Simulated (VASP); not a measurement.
# AgB2 (P6/mmm) in VASP: a series of runs

The runs below take AgB2 through single point, with r2SCAN.

Program: VASP 6.6.1. These are calculated values, not measurements. Logs are shortened: lines on timing, memory, paths and dates and some standing lists are left out, and cuts for length are marked.

## Step 1: Starting point

Symmetry: P6/mmm, No. 191, hexagonal system. Conventional cell: a = 3.000 Å, b = 3.000 Å, c = 3.240 Å, α = 90.00°, β = 90.00°, γ = 120.00°. Around Ag (site symmetry 6/mmm) lie 12 B at 2.37 Å. Around B (site symmetry -6m2) lie 3 B at 1.73 Å.

## Step 2: Single point, r2SCAN

File INCAR:

```
SYSTEM = AgB2
PREC = Accurate
ENCUT = 460
EDIFF = 1E-6
ISMEAR = 0
SIGMA = 0.05
LREAL = .False.
LASPH = .False.
NELM = 100
ALGO = Normal
ISIF = 2
LWAVE = .False.
LCHARG = .False.
METAGGA = R2SCAN
LMIXTAU = .True.
ADDGRID = .False.
```

File KPOINTS:

```
regular mesh
0
Gamma
  4 4 3
  0 0 0
```

File POSCAR:

```
AgB2
1.0
    3.0000000000      0.0000000000      0.0000000000
   -1.5000000000      2.5980762114      0.0000000000
    0.0000000000      0.0000000000      3.2400000000
Ag B
1 2
Direct
    0.0172000000      0.0014340000     -0.0107780000
    0.6537670000      0.3220700000      0.4709270000
    0.3421410000      0.7037590000      0.5156140000
```

Potentials or basis: VASP PAW PBE potentials, release 64 (Ag, B).

Command:

```
$ cat potpaw_PBE.64/Ag/POTCAR potpaw_PBE.64/B/POTCAR > POTCAR
$ mpirun -np 1 vasp_std > vasp.out
```

OUTCAR:

```text
SYSTEM = AgB2
   PREC = Accurate
   ENCUT = 460
   EDIFF = 1E-6
   ISMEAR = 0
   LREAL = .False.
   LASPH = .False.
   NELM = 100
   ISIF = 2
   METAGGA = R2SCAN
     LASPH = .TRUE.)

 Found     26 irreducible k-points:

 Following reciprocal coordinates:
            Coordinates               Weight
  0.000000  0.000000  0.000000      1.000000
  0.250000 -0.000000  0.000000      2.000000
  0.000000  0.250000  0.000000      2.000000
 -0.250000  0.250000  0.000000      2.000000
  0.500000 -0.000000  0.000000      1.000000
  0.000000  0.500000  0.000000      1.000000
   k-points           NKPTS =     26   k-points in BZ     NKDIM =     26   number of bands    NBANDS=     12
   number of dos      NEDOS =    301   number of ions     NIONS =      3
   total plane-waves  NPLWV =  13824
   dimension x,y,z NGX =    24 NGY =   24 NGZ =   24
   dimension x,y,z NGXF=    48 NGYF=   48 NGZF=   48
   ions per type =               1   2
   NGX,Y,Z   is equivalent  to a cutoff of  13.30, 13.30, 12.31 a.u.
   NGXF,Y,Z  is equivalent  to a cutoff of  26.60, 26.60, 24.63 a.u.
 SYSTEM =  AgB2
   PREC   = accura    normal or accurate (medium, high low for compatibility)
   ISTART =      0    job   : 0-new  1-cont  2-samecut
   ICHARG =      2    charge: 1-file 2-atom 10-const
   ISPIN  =      1    spin polarized calculation?
   LNONCOLLINEAR =      F non collinear calculations
   LSORBIT =      F    spin-orbit coupling
   LASPH  =      F    aspherical Exc in radial PAW
   ENCUT  =  460.0 eV  33.81 Ry    5.81 a.u.   5.25  5.25  5.67*2*pi/ulx,y,z
   NELM   =    100;   NELMIN=  2; NELMDL= -5     # of ELM steps
   EDIFF  = 0.1E-05   stopping-criterion for ELM
   LREAL  =      F    real-space projection
   EDIFFG = 0.1E-04   stopping-criterion for IOM
   NSW    =      0    number of steps for IOM
   IBRION =     -1    ionic relax: 0-MD 1-quasi-New 2-CG
   NFREE  =      0    steps in history (QN), initial steepest desc. (CG)
   ISIF   =      2    stress and relaxation
   ISYM   =      2    0-nonsym 1-usesym 2-fastsym
   POTIM  = 0.5000    time-step for ionic-motion
   TEBEG  =    0.0;   TEEND  =   0.0 temperature during run
   PSTRESS=    0.0 pullay stress
   NELECT =      17.0000    total number of electrons
   NUPDOWN=      -1.0000    fix difference up-down
   EMIN   =  10.00;   EMAX   =-10.00  energy-range for DOS
   EFERMI =   0.00;   METHOD = LEGACY
   ISMEAR =     0;   SIGMA  =   0.05  broadening in eV -4-tet -1-fermi 0-gaus
   EFERMI_NEDOS =   21; number of points for ismear=-14 and -15
   IALGO  =     38    algorithm
   IMIX   =      4    mixing-type and parameters
     AMIX     =   0.40;   BMIX     =  1.00
     AMIX_MAG =   1.60;   BMIX_MAG =  1.00
  volume/ion in A,a.u.               =       8.42        56.81
  Fermi-wavevector in a.u.,A,eV,Ry     =   1.434779  2.711340 28.008838  2.058591
  Thomas-Fermi vector in A             =   2.554150
   LORBIT       =      0    0 simple, 1 ext, 2 COOP (PROOUT), +10 PAW based schemes
   METAGGA = R2SCAN    functional components
   LHFCALC =     F    Hartree Fock is set to
   AEXX    =    0.0000 exact exchange contribution
   IVDW    =     0    specifies the selected vdW correction
   LEPSILON=     F    determine dielectric tensor
   LRPA    =     F    only Hartree local field effects (RPA)
 non-spin polarized calculation
 Gauss-broadening in eV      SIGMA  =   0.05
  energy-cutoff  :      460.00
  volume of cell :       25.25
 maximum number of plane-waves:       571
 NGX is ok and might be reduce to    24
   NGX = 11   NGY = 11   NGZ = 11

 number of electron      17.0000003 magnetization

 Free energy of the ion-electron system (eV)
  ---------------------------------------------------
  ext. energy  EPLUGINS =         0.00000000
  ---------------------------------------------------
  free energy    TOTEN  =       -32.86634026 eV

  energy without entropy =      -32.86047979  energy(sigma->0) =      -32.86341002

 E-fermi :  10.4749     XC(G=0): -14.2707

 val. band max:       10.4728933077   @ k =  -0.2500   0.2500   0.0000
 cond. band min:      10.5136340054   @ k =   0.2500  -0.0000   0.3333
 fundamental gap:      0.0407406977
 Fermi energy:        10.4748994581

 k-point     1 :       0.0000    0.0000    0.0000
  band No.  band energies     occupation
      1      -4.5270      2.00000
      2       3.3520      2.00000
      3       3.7189      2.00000
      4       3.9013      2.00000
      5       5.3450      2.00000
      6       5.4780      2.00000
      7       7.3494      2.00000
      8      10.9700      0.00000
      9      12.6130      0.00000
     10      15.4254      0.00000
     11      16.4149      0.00000
     12      17.4482      0.00000

 k-point     2 :       0.2500   -0.0000    0.0000
  band No.  band energies     occupation
      1      -3.2882      2.00000
      2       2.8330      2.00000
      3       3.6328      2.00000
      4       3.7774      2.00000
      5       4.5554      2.00000
      6       5.2919      2.00000
      7       8.2272      2.00000
      8       9.2967      2.00000
      9      10.4697      1.11661
     10      16.0409      0.00000
     11      17.1619      0.00000
     12      19.1803      0.00000

 k-point     3 :       0.0000    0.2500    0.0000
  band No.  band energies     occupation
      1      -3.3222      2.00000
      2       2.7082      2.00000
      3       3.6621      2.00000
      4       3.9508      2.00000
      5       4.6626      2.00000
      6       5.2213      2.00000
      7       8.2007      2.00000
      8       9.4905      2.00000
      9      10.2106      2.00000
     10      16.0516      0.00000
     11      17.6213      0.00000
     12      19.0897      0.00000

 k-point     4 :      -0.2500    0.2500    0.0000
  band No.  band energies     occupation
      1      -3.2875      2.00000
      2       2.8344      2.00000
      3       3.6525      2.00000
      4       3.7708      2.00000
      5       4.5409      2.00000
      6       5.3023      2.00000
      7       8.2418      2.00000
      8       9.2310      2.00000
      9      10.4729      1.04525
     10      16.0455      0.00000
     11      17.2189      0.00000
     12      19.1939      0.00000

 k-point     5 :       0.5000   -0.0000    0.0000
  band No.  band energies     occupation
      1      -0.2774      2.00000
      2       0.1213      2.00000
      3       2.8966      2.00000
      4       3.3425      2.00000
      5       5.1123      2.00000
      6       5.9901      2.00000
      7       7.0528      2.00000
      8       7.2787      2.00000
      9      13.9565      0.00000
     10      15.0845      0.00000
     11      17.1013      0.00000
     12      17.6097      0.00000

 k-point     6 :       0.0000    0.5000    0.0000
  band No.  band energies     occupation
      1      -0.7151      2.00000
      2       0.3863      2.00000
      3       3.1275      2.00000
      4       3.4345      2.00000
      5       5.0314      2.00000
      6       5.9789      2.00000
      7       7.2087      2.00000
      8       7.4424      2.00000
      9      12.8474      0.00000
     10      15.5676      0.00000
     11      17.4015      0.00000
     12      17.6350      0.00000

 [... further k-points ...]
[... 5 lines left out ...]
  --------------------------------------------------------------------------------------
  -------------------------------------------------------------------------------------
  Total        6.0987684      8.1353319     13.1859772     -0.0042763      0.2051742      0.0341734
  in kB      386.9319334    516.1402258    836.5747462     -0.2713063     13.0171267      2.1681086
  external PRESSURE =     579.8823018 kB  Pullay stress =       0.0000000 kB

 VOLUME and BASIS-vectors are now :
 -----------------------------------------------------------------------------
  energy-cutoff  :      460.00
  volume of cell :       25.25
      direct lattice vectors                 reciprocal lattice vectors
     3.000000000  0.000000000  0.000000000     0.333333333  0.192450090  0.000000000
    -1.500000000  2.598076211  0.000000000     0.000000000  0.384900179  0.000000000
     0.000000000  0.000000000  3.240000000     0.000000000  0.000000000  0.308641975

 POSITION                                       TOTAL-FORCE (eV/Angst)
 -----------------------------------------------------------------------------------
      0.04945      0.00373      3.20508        -0.191313      0.040588      0.227143
      1.47820      0.83676      1.52580         0.258019      1.410757      0.880354
     -0.02922      1.82842      1.67059        -0.066707     -1.451345     -1.107497
 -----------------------------------------------------------------------------------
    total drift:                                0.000035      0.000090     -0.000101

  FREE ENERGIE OF THE ION-ELECTRON SYSTEM (eV)
  ---------------------------------------------------
  free  energy   TOTEN  =       -32.8663402568 eV

  energy  without entropy=      -32.8604797919  energy(sigma->0) =      -32.86341002
```

Run time: 9.6 s. Hardware: 1 thread of Intel Xeon 6975P-C (Granite Rapids), shared host; peak memory 0.14 GiB.

The run converged, but some of its settings lie outside the range that counts as converged, so its numbers aren't taken as properties of the crystal.

Results:

- Free energy: -32.8663 eV
- Pressure: 58.0 GPa
- Largest force: 1.827 eV/Å
- Band gap on the k mesh: none (metal or under the smearing width)

Caveat: the k mesh is coarse (spacing up to 0.65 Å⁻¹), so the values aren't converged; the PAW data sets were made with another functional, which shifts forces and pressure a little.

## Step 3: Single point, r2SCAN

File INCAR:

```
SYSTEM = AgB2
PREC = Normal
ENCUT = 460
EDIFF = 1E-4
ISMEAR = 0
SIGMA = 0.05
LREAL = Auto
LASPH = .True.
NELM = 100
ALGO = Normal
ISIF = 2
LWAVE = .False.
LCHARG = .False.
METAGGA = R2SCAN
LMIXTAU = .True.
ADDGRID = .False.
```

KPOINTS is that of step 2.

File POSCAR:

```
AgB2
1.0
    3.0000000000      0.0000000000      0.0000000000
   -1.5000000000      2.5980762114      0.0000000000
    0.0000000000      0.0000000000      3.2400000000
Ag B
1 2
Direct
    0.0000000000      0.0000000000      0.0000000000
    0.6666666667      0.3333333333      0.5000000000
    0.3333333333      0.6666666667      0.5000000000
```

Potentials or basis: VASP PAW PBE potentials, release 64 (Ag, B).

Command:

```
$ cat potpaw_PBE.64/Ag/POTCAR potpaw_PBE.64/B/POTCAR > POTCAR
$ mpirun -np 1 vasp_std > vasp.out
```

Wall time 5.4 s (1 thread of Intel Xeon 6975P-C (Granite Rapids), shared host); peak memory 0.12 GiB.

The run converged, but some of its settings lie outside the range that counts as converged, so its numbers aren't taken as properties of the crystal.

Results:

```yaml
Free_energy: -32.9925 eV
Pressure: 53.7 GPa
Band_gap_on_the_k_mesh: none (metal or under the smearing width)
```

Caveat: the k mesh is coarse (spacing up to 0.65 Å⁻¹), so the values aren't converged; the pressure on the cell as given is tens of GPa; the PAW data sets were made with another functional, which shifts forces and pressure a little.

## Step 4: Single point, r2SCAN

INCAR is that of step 3.

KPOINTS is that of step 3.

File POSCAR:

```
AgB2
1.0
    3.0000000000      0.0000000000      0.0000000000
   -1.5000000000      2.5980762114      0.0000000000
    0.0000000000      0.0000000000      3.2400000000
Ag B
1 2
Direct
    0.0172000000      0.0014340000     -0.0107780000
    0.6537670000      0.3220700000      0.4709270000
    0.3421410000      0.7037590000      0.5156140000
```

Potentials or basis: VASP PAW PBE potentials, release 64 (Ag, B).

Command:

```
$ cat potpaw_PBE.64/Ag/POTCAR potpaw_PBE.64/B/POTCAR > POTCAR
$ mpirun -np 1 vasp_std > vasp.out
```

OUTCAR:

```text
SYSTEM = AgB2
   PREC = Normal
   ENCUT = 460
   EDIFF = 1E-4
   ISMEAR = 0
   LREAL = Auto
   LASPH = .True.
   NELM = 100
   ISIF = 2
   METAGGA = R2SCAN

 Found     26 irreducible k-points:

 Following reciprocal coordinates:
            Coordinates               Weight
  0.000000  0.000000  0.000000      1.000000
  0.250000 -0.000000  0.000000      2.000000
  0.000000  0.250000  0.000000      2.000000
 -0.250000  0.250000  0.000000      2.000000
  0.500000 -0.000000  0.000000      1.000000
  0.000000  0.500000  0.000000      1.000000
   k-points           NKPTS =     26   k-points in BZ     NKDIM =     26   number of bands    NBANDS=     12
   number of dos      NEDOS =    301   number of ions     NIONS =      3
   total plane-waves  NPLWV =   4608
   dimension x,y,z NGX =    16 NGY =   16 NGZ =   18
   dimension x,y,z NGXF=    32 NGYF=   32 NGZF=   36
   ions per type =               1   2
   NGX,Y,Z   is equivalent  to a cutoff of   8.87,  8.87,  9.24 a.u.
   NGXF,Y,Z  is equivalent  to a cutoff of  17.73, 17.73, 18.47 a.u.
 SYSTEM =  AgB2
   PREC   = normal    normal or accurate (medium, high low for compatibility)
   ISTART =      0    job   : 0-new  1-cont  2-samecut
   ICHARG =      2    charge: 1-file 2-atom 10-const
   ISPIN  =      1    spin polarized calculation?
   LNONCOLLINEAR =      F non collinear calculations
[... 63 lines left out ...]
      2       3.3294      2.00000
      3       3.7108      2.00000
      4       3.9029      2.00000
      5       5.3515      2.00000
      6       5.4809      2.00000
      7       7.3644      2.00000
      8      10.9449      0.00000
      9      12.6236      0.00000
     10      15.4340      0.00000
     11      16.4170      0.00000
     12      17.4444      0.00000
[... 61 lines left out ...]
 k-point     6 :       0.0000    0.5000    0.0000
  band No.  band energies     occupation
      1      -0.7250      2.00000
      2       0.3891      2.00000
      3       3.1317      2.00000
      4       3.4208      2.00000
      5       5.0414      2.00000
      6       5.9786      2.00000
      7       7.1931      2.00000
      8       7.4496      2.00000
      9      12.8657      0.00000
     10      15.5894      0.00000
     11      17.3995      0.00000
     12      17.6299      0.00000

 [... further k-points ...]
[... 5 lines left out ...]
  --------------------------------------------------------------------------------------
  -------------------------------------------------------------------------------------
  Total        6.0514548      8.1754209     13.0818867     -0.0092289      0.1692625      0.0697109
  in kB      383.9301580    518.6836407    829.9708045     -0.5855218     10.7387352      4.4227569
  external PRESSURE =     577.5282011 kB  Pullay stress =       0.0000000 kB

 VOLUME and BASIS-vectors are now :
 -----------------------------------------------------------------------------
  energy-cutoff  :      460.00
  volume of cell :       25.25
      direct lattice vectors                 reciprocal lattice vectors
     3.000000000  0.000000000  0.000000000     0.333333333  0.192450090  0.000000000
    -1.500000000  2.598076211  0.000000000     0.000000000  0.384900179  0.000000000
     0.000000000  0.000000000  3.240000000     0.000000000  0.000000000  0.308641975

 POSITION                                       TOTAL-FORCE (eV/Angst)
 -----------------------------------------------------------------------------------
      0.04945      0.00373      3.20508        -0.201417      0.046461      0.219138
      1.47820      0.83676      1.52580         0.277551      1.369215      0.886541
     -0.02922      1.82842      1.67059        -0.076134     -1.415676     -1.105679
 -----------------------------------------------------------------------------------
    total drift:                               -0.006617     -0.003460     -0.007750

  FREE ENERGIE OF THE ION-ELECTRON SYSTEM (eV)
  ---------------------------------------------------
  free  energy   TOTEN  =       -32.8804836172 eV

  energy  without entropy=      -32.8747694873  energy(sigma->0) =      -32.87762655
```

Run time: 7.6 s. Hardware: 1 thread of Intel Xeon 6975P-C (Granite Rapids), shared host; peak memory 0.12 GiB.

These settings aren't checked as converged: the numbers below hold their error.

What came out:

| Property | Result |
| --- | --- |
| Free energy | -32.8805 eV |
| Pressure | 57.8 GPa |
| Largest force | 1.798 eV/Å |
| Band gap on the k mesh | none (metal or under the smearing width) |

Caveat: the k mesh is coarse (spacing up to 0.65 Å⁻¹), so the values aren't converged; the PAW data sets were made with another functional, which shifts forces and pressure a little.

## Step 5: Single point, r2SCAN

File INCAR:

```
SYSTEM = AgB2
PREC = Accurate
ENCUT = 520
EDIFF = 1E-6
ISMEAR = 0
SIGMA = 0.05
LREAL = .False.
LASPH = .True.
NELM = 100
ALGO = Normal
ISIF = 2
LWAVE = .False.
LCHARG = .False.
METAGGA = R2SCAN
LMIXTAU = .True.
ADDGRID = .False.
```

KPOINTS is that of step 4.

File POSCAR:

```
AgB2
1.0
    3.0000000000      0.0000000000      0.0000000000
   -1.5000000000      2.5980762114      0.0000000000
    0.0000000000      0.0000000000      3.2400000000
Ag B
1 2
Direct
    0.0000000000      0.0000000000      0.0000000000
    0.6666666667      0.3333333333      0.5000000000
    0.3333333333      0.6666666667      0.5000000000
```

Command:

```
$ cat potpaw_PBE.64/Ag/POTCAR potpaw_PBE.64/B/POTCAR > POTCAR
$ mpirun -np 1 vasp_std > vasp.out
```

Run time: 8.1 s. Hardware: 1 thread of Intel Xeon 6975P-C (Granite Rapids), shared host; peak memory 0.14 GiB.

These settings aren't checked as converged: the numbers below hold their error.

Results:

- Free energy: -32.9954 eV
- Pressure: 54.2 GPa
- Band gap on the k mesh: none (metal or under the smearing width)

Caveat: the k mesh is coarse (spacing up to 0.65 Å⁻¹), so the values aren't converged; the pressure on the cell as given is tens of GPa; the PAW data sets were made with another functional, which shifts forces and pressure a little.

## Step 6: Single point, r2SCAN

INCAR is that of step 5.

KPOINTS is that of step 5.

File POSCAR:

```
AgB2
1.0
    3.0000000000      0.0000000000      0.0000000000
   -1.5000000000      2.5980762114      0.0000000000
    0.0000000000      0.0000000000      3.2400000000
Ag B
1 2
Direct
    0.0172000000      0.0014340000     -0.0107780000
    0.6537670000      0.3220700000      0.4709270000
    0.3421410000      0.7037590000      0.5156140000
```

Potentials or basis: VASP PAW PBE potentials, release 64 (Ag, B).

Command:

```
$ cat potpaw_PBE.64/Ag/POTCAR potpaw_PBE.64/B/POTCAR > POTCAR
$ mpirun -np 1 vasp_std > vasp.out
```

It took 14 s on 1 thread of Intel Xeon 6975P-C (Granite Rapids), shared host; peak memory 0.14 GiB.

The run converged, but some of its settings lie outside the range that counts as converged, so its numbers aren't taken as properties of the crystal.

Results:

| Property | Result |
| --- | --- |
| Free energy | -32.8817 eV |
| Pressure | 57.8 GPa |
| Largest force | 1.799 eV/Å |
| Band gap on the k mesh | none (metal or under the smearing width) |

Caveat: the k mesh is coarse (spacing up to 0.65 Å⁻¹), so the values aren't converged; the PAW data sets were made with another functional, which shifts forces and pressure a little.
